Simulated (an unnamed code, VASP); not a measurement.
# BN: VASP beside the unnamed code, part 2 of 2

One calculation is typed for both programs; each brings its own data sets. How far apart do they land? Of the first pair: The cell is taken from a series of runs on this material, whose earlier steps may have relaxed, scaled, displaced or heated it; both programs get it as it stands. Other levels of theory on this material are compared in a session of their own.

VASP 6.6.1 and the unnamed code.

So far: Starting point; the unnamed code: relaxation of cell and atoms, LDA; VASP: relaxation of cell and atoms, LDA.

## (4) Comparison

Known differences besides the potentials themselves: the two LDA forms differ slightly; fixed occupations in the unnamed code, narrow Gaussian smearing in VASP; the cutoff is 420 eV in the unnamed code and 600 eV in VASP; VASP's log shows a relativistic correction to its local exchange, the unnamed code's none; the unnamed code adds a Pulay correction to the stress that steers its cell, VASP none. Total energies have different zeros and are not compared.

The two programs side by side:

```
                                         quantity  unnamed  VASP  difference
                                      volume (Å³)   34.83  34.66     +0.51 %
edge a after relaxation, in the typed setting (Å)   2.489  2.490     -0.05 %
edge c after relaxation, in the typed setting (Å)   6.493  6.454     +0.61 %
```

## (5) the unnamed code: relaxation, LDA

This run makes the geometry at which the two programs are then compared.

The structure compared here is the end of the unnamed-code relaxation.

Contents of input.yaml:

```yaml
crystal:
  lattice:
    - [2.4764252049, 0.0, 0.0]
    - [-1.2382126025, 2.144647138, 0.0]
    - [0.0, 0.0, 6.4604353936]
  atoms:
    - { symbol: B, position: [0.3333333333, 0.6666666667, 0.25] }
    - { symbol: B, position: [0.6666666667, 0.3333333333, 0.75] }
    - { symbol: "N", position: [0.3333333333, 0.6666666667, 0.75] }
    - { symbol: "N", position: [0.6666666667, 0.3333333333, 0.25] }
kpoints:
  mp_grid: { grid: [9, 9, 4] }
hamiltonian:
  xc: lda
scf:
  occupations: { method: fixed }
output:
  forces: true
  stress: true
  eigenvalues: true
relax:
  adjacent_minimum: "off"
  f_tol: 0.001
  max_steps: 60
  cell: { stress_tol: 0.01, fix: [volume] }
```

Launch:

```bash
dft run input.yaml --threads 4 --pin off --max-ram 7168MiB --backend cpu --events-out ev --progress --plain --runs-dir out
```

Numbers of over 12 decimals in the logs are rounded to 6 here.

The program printed:

```text
[...]
Crystal: 4 atoms, lattice volume = 34.312 Å³
Basis set: ecut = 420 eV, 639 PW (Γ)
Bands: 12, of which v1, the nominal top of the filled ones, is band 8 counted from 1 (7 counted from 0)
Symmetry: 24 space group operations
[...]
k-points: 36 of 324
[...]
--- Relaxed structure (4 steps of the walk, 4 accepted, 2 SCFs on fresh bases) ---
[...]
cell:  # Å, volume = 34.3117 Å³
    - [2.488098, 2.9003608572933958e-11, 0]
    - [-1.244049, 2.154756, 0]
    - [0, 0, 6.399962]
  atoms:
    - { symbol: B, position: [0.333333, 0.666667, 0.250000] }
    - { symbol: B, position: [0.666667, 0.333333, 0.750000] }
    - { symbol: N, position: [0.333333, 0.666667, 0.750000] }
    - { symbol: N, position: [0.666667, 0.333333, 0.250000] }
[key lines of the parts left out:]
SCF converged after 5 iterations
Free energy (F): -1052.692864 eV
Fermi energy:    4.968406 eV
P = ⅓ Tr σ = 0.4245 GPa (4.245 kbar)
```

Wall time 1.4 s (4 threads of Intel Xeon 6975P-C (Granite Rapids), shared host); peak memory 0.36 GiB.

## (6) VASP: single point, LDA

The same cell, functional (in two slightly different forms) and mesh now go to VASP, with its own data sets.

Contents of INCAR:

```
SYSTEM = BN
PREC = Accurate
ENCUT = 600
EDIFF = 1E-06
NELM = 120
ISMEAR = 0
SIGMA = 0.01
LREAL = .FALSE.
ALGO = Normal
GGA = CA
NBANDS = 14
LORBIT = 11
LWAVE = .FALSE.
LCHARG = .FALSE.
ISIF = 2
LASPH = .TRUE.
GGA_COMPAT = .FALSE.
EFERMI = MIDGAP
KPAR = 2
```

Contents of POSCAR:

```
BN
1.0
    2.4880975028      0.0000000000      0.0000000000
   -1.2440487514      2.1547556445      0.0000000000
    0.0000000000      0.0000000000      6.3999624846
B N
2 2
Direct
    0.3333333333      0.6666666667      0.2500000000
    0.6666666667      0.3333333333      0.7500000000
    0.3333333333      0.6666666667      0.7500000000
    0.6666666667      0.3333333333      0.2500000000
```

Contents of KPOINTS:

```
Automatic mesh
0
Gamma
9 9 4
0 0 0
```

Potentials, in the order of the species: B and N (LDA family, release 64).

Launch:

```bash
mpirun -np 2 vasp_std
```

The program printed:

```text
[... set-up lines as in an earlier step ...]
 entering main loop
       N       E                     dE             d eps       ncg     rms          rms(c)
DAV:   1     0.592950672576E+02    0.59295E+02   -0.88539E+03  1008   0.118E+03
DAV:   2    -0.388327645763E+02   -0.98128E+02   -0.88797E+02  1422   0.250E+02
DAV:   3    -0.426115586965E+02   -0.37788E+01   -0.37566E+01  1320   0.486E+01
DAV:   4    -0.426361964768E+02   -0.24638E-01   -0.24630E-01  1158   0.451E+00
[...]
DAV:  10    -0.385843413798E+02    0.42614E-04   -0.60476E-04  1212   0.215E-01    0.239E-02
DAV:  11    -0.385843540135E+02   -0.12634E-04   -0.24810E-05  1200   0.442E-02    0.173E-02
DAV:  12    -0.385843537069E+02    0.30657E-06   -0.57679E-06  1164   0.187E-02
   1 F= -.38584354E+02 E0= -.38584354E+02  d E =0.000000E+00
```

From OUTCAR (step 6):

```text
  Total        0.2154874      0.2154874      0.0395977     -0.0000000     -0.0000000      0.0000000
  in kB       10.0621246     10.0621246      1.8490034     -0.0000000     -0.0000000      0.0000000
  external PRESSURE =       7.3244175 kB  Pullay stress =       0.0000000 kB

 POSITION                                       TOTAL-FORCE (eV/Angst)
 -----------------------------------------------------------------------------------
     -0.00000      1.43650      1.59999         0.000000      0.000000      0.000000
      1.24405      0.71825      4.79997        -0.000000     -0.000000      0.000000
     -0.00000      1.43650      4.79997         0.000000     -0.000000      0.000000
      1.24405      0.71825      1.59999        -0.000000      0.000000      0.000000
 -----------------------------------------------------------------------------------
    total drift:                               -0.000000      0.000000      0.000000

  FREE ENERGIE OF THE ION-ELECTRON SYSTEM (eV)
  ---------------------------------------------------
  free  energy   TOTEN  =       -38.5843537069 eV

  energy  without entropy=      -38.5843537069  energy(sigma->0) =      -38.58435371

[... 1 part as in an earlier step ...]

[... 2 further parts left out ...]
[key lines of the parts left out:]
E-fermi :   4.6384
```

The run ends at a pressure of 0.73 GPa.

## (7) Side by side

What differs besides the data sets and the points named for the pairs above, as far as they apply: the unnamed code's pressure holds a Pulay correction, VASP's none. Total energies have different zeros and are not compared.

Compared:

```
              quantity  unnamed  VASP  difference
        pressure (GPa)    0.42   0.73       -0.31
gap on the k mesh (eV)   4.214  4.199      +0.016
```

A gap on the mesh is an upper bound, since the band edges may lie between its points.

## (8) Summary of results

```json
{"difference in edge c after relaxation, in the typed setting (relaxation of cell and atoms, LDA)": "0.61 %", "difference in gap on the k mesh (single point, LDA)": "0.016 eV"}
```

What this shows: The difference in edge c after relaxation, in the typed setting is 0.61 % (relaxation of cell and atoms, LDA), within the 1.2 % picked in this series as the mark of a large difference, as far as the stopping tolerances let one tell. 4 further pairs of this series are not shown here. Such differences can come from data sets, numerical settings and the points named under the comparisons, not from the functional's error against experiment.

[Lines on the potential files, build, host, timing and source positions are cut from VASP's logs without a mark.]

[Logs are printed without paths, hosts, clocks, repeated set-up lines and the standing remarks that a program may print on its own settings, such as how far it seeks lower states.]

[Hosts, paths, dates, database ids (printed as entryN), source tags and the programs' standing remarks are cut or masked in the printed files.]

[VASP runs that did not converge can be left out without a line of their own.]
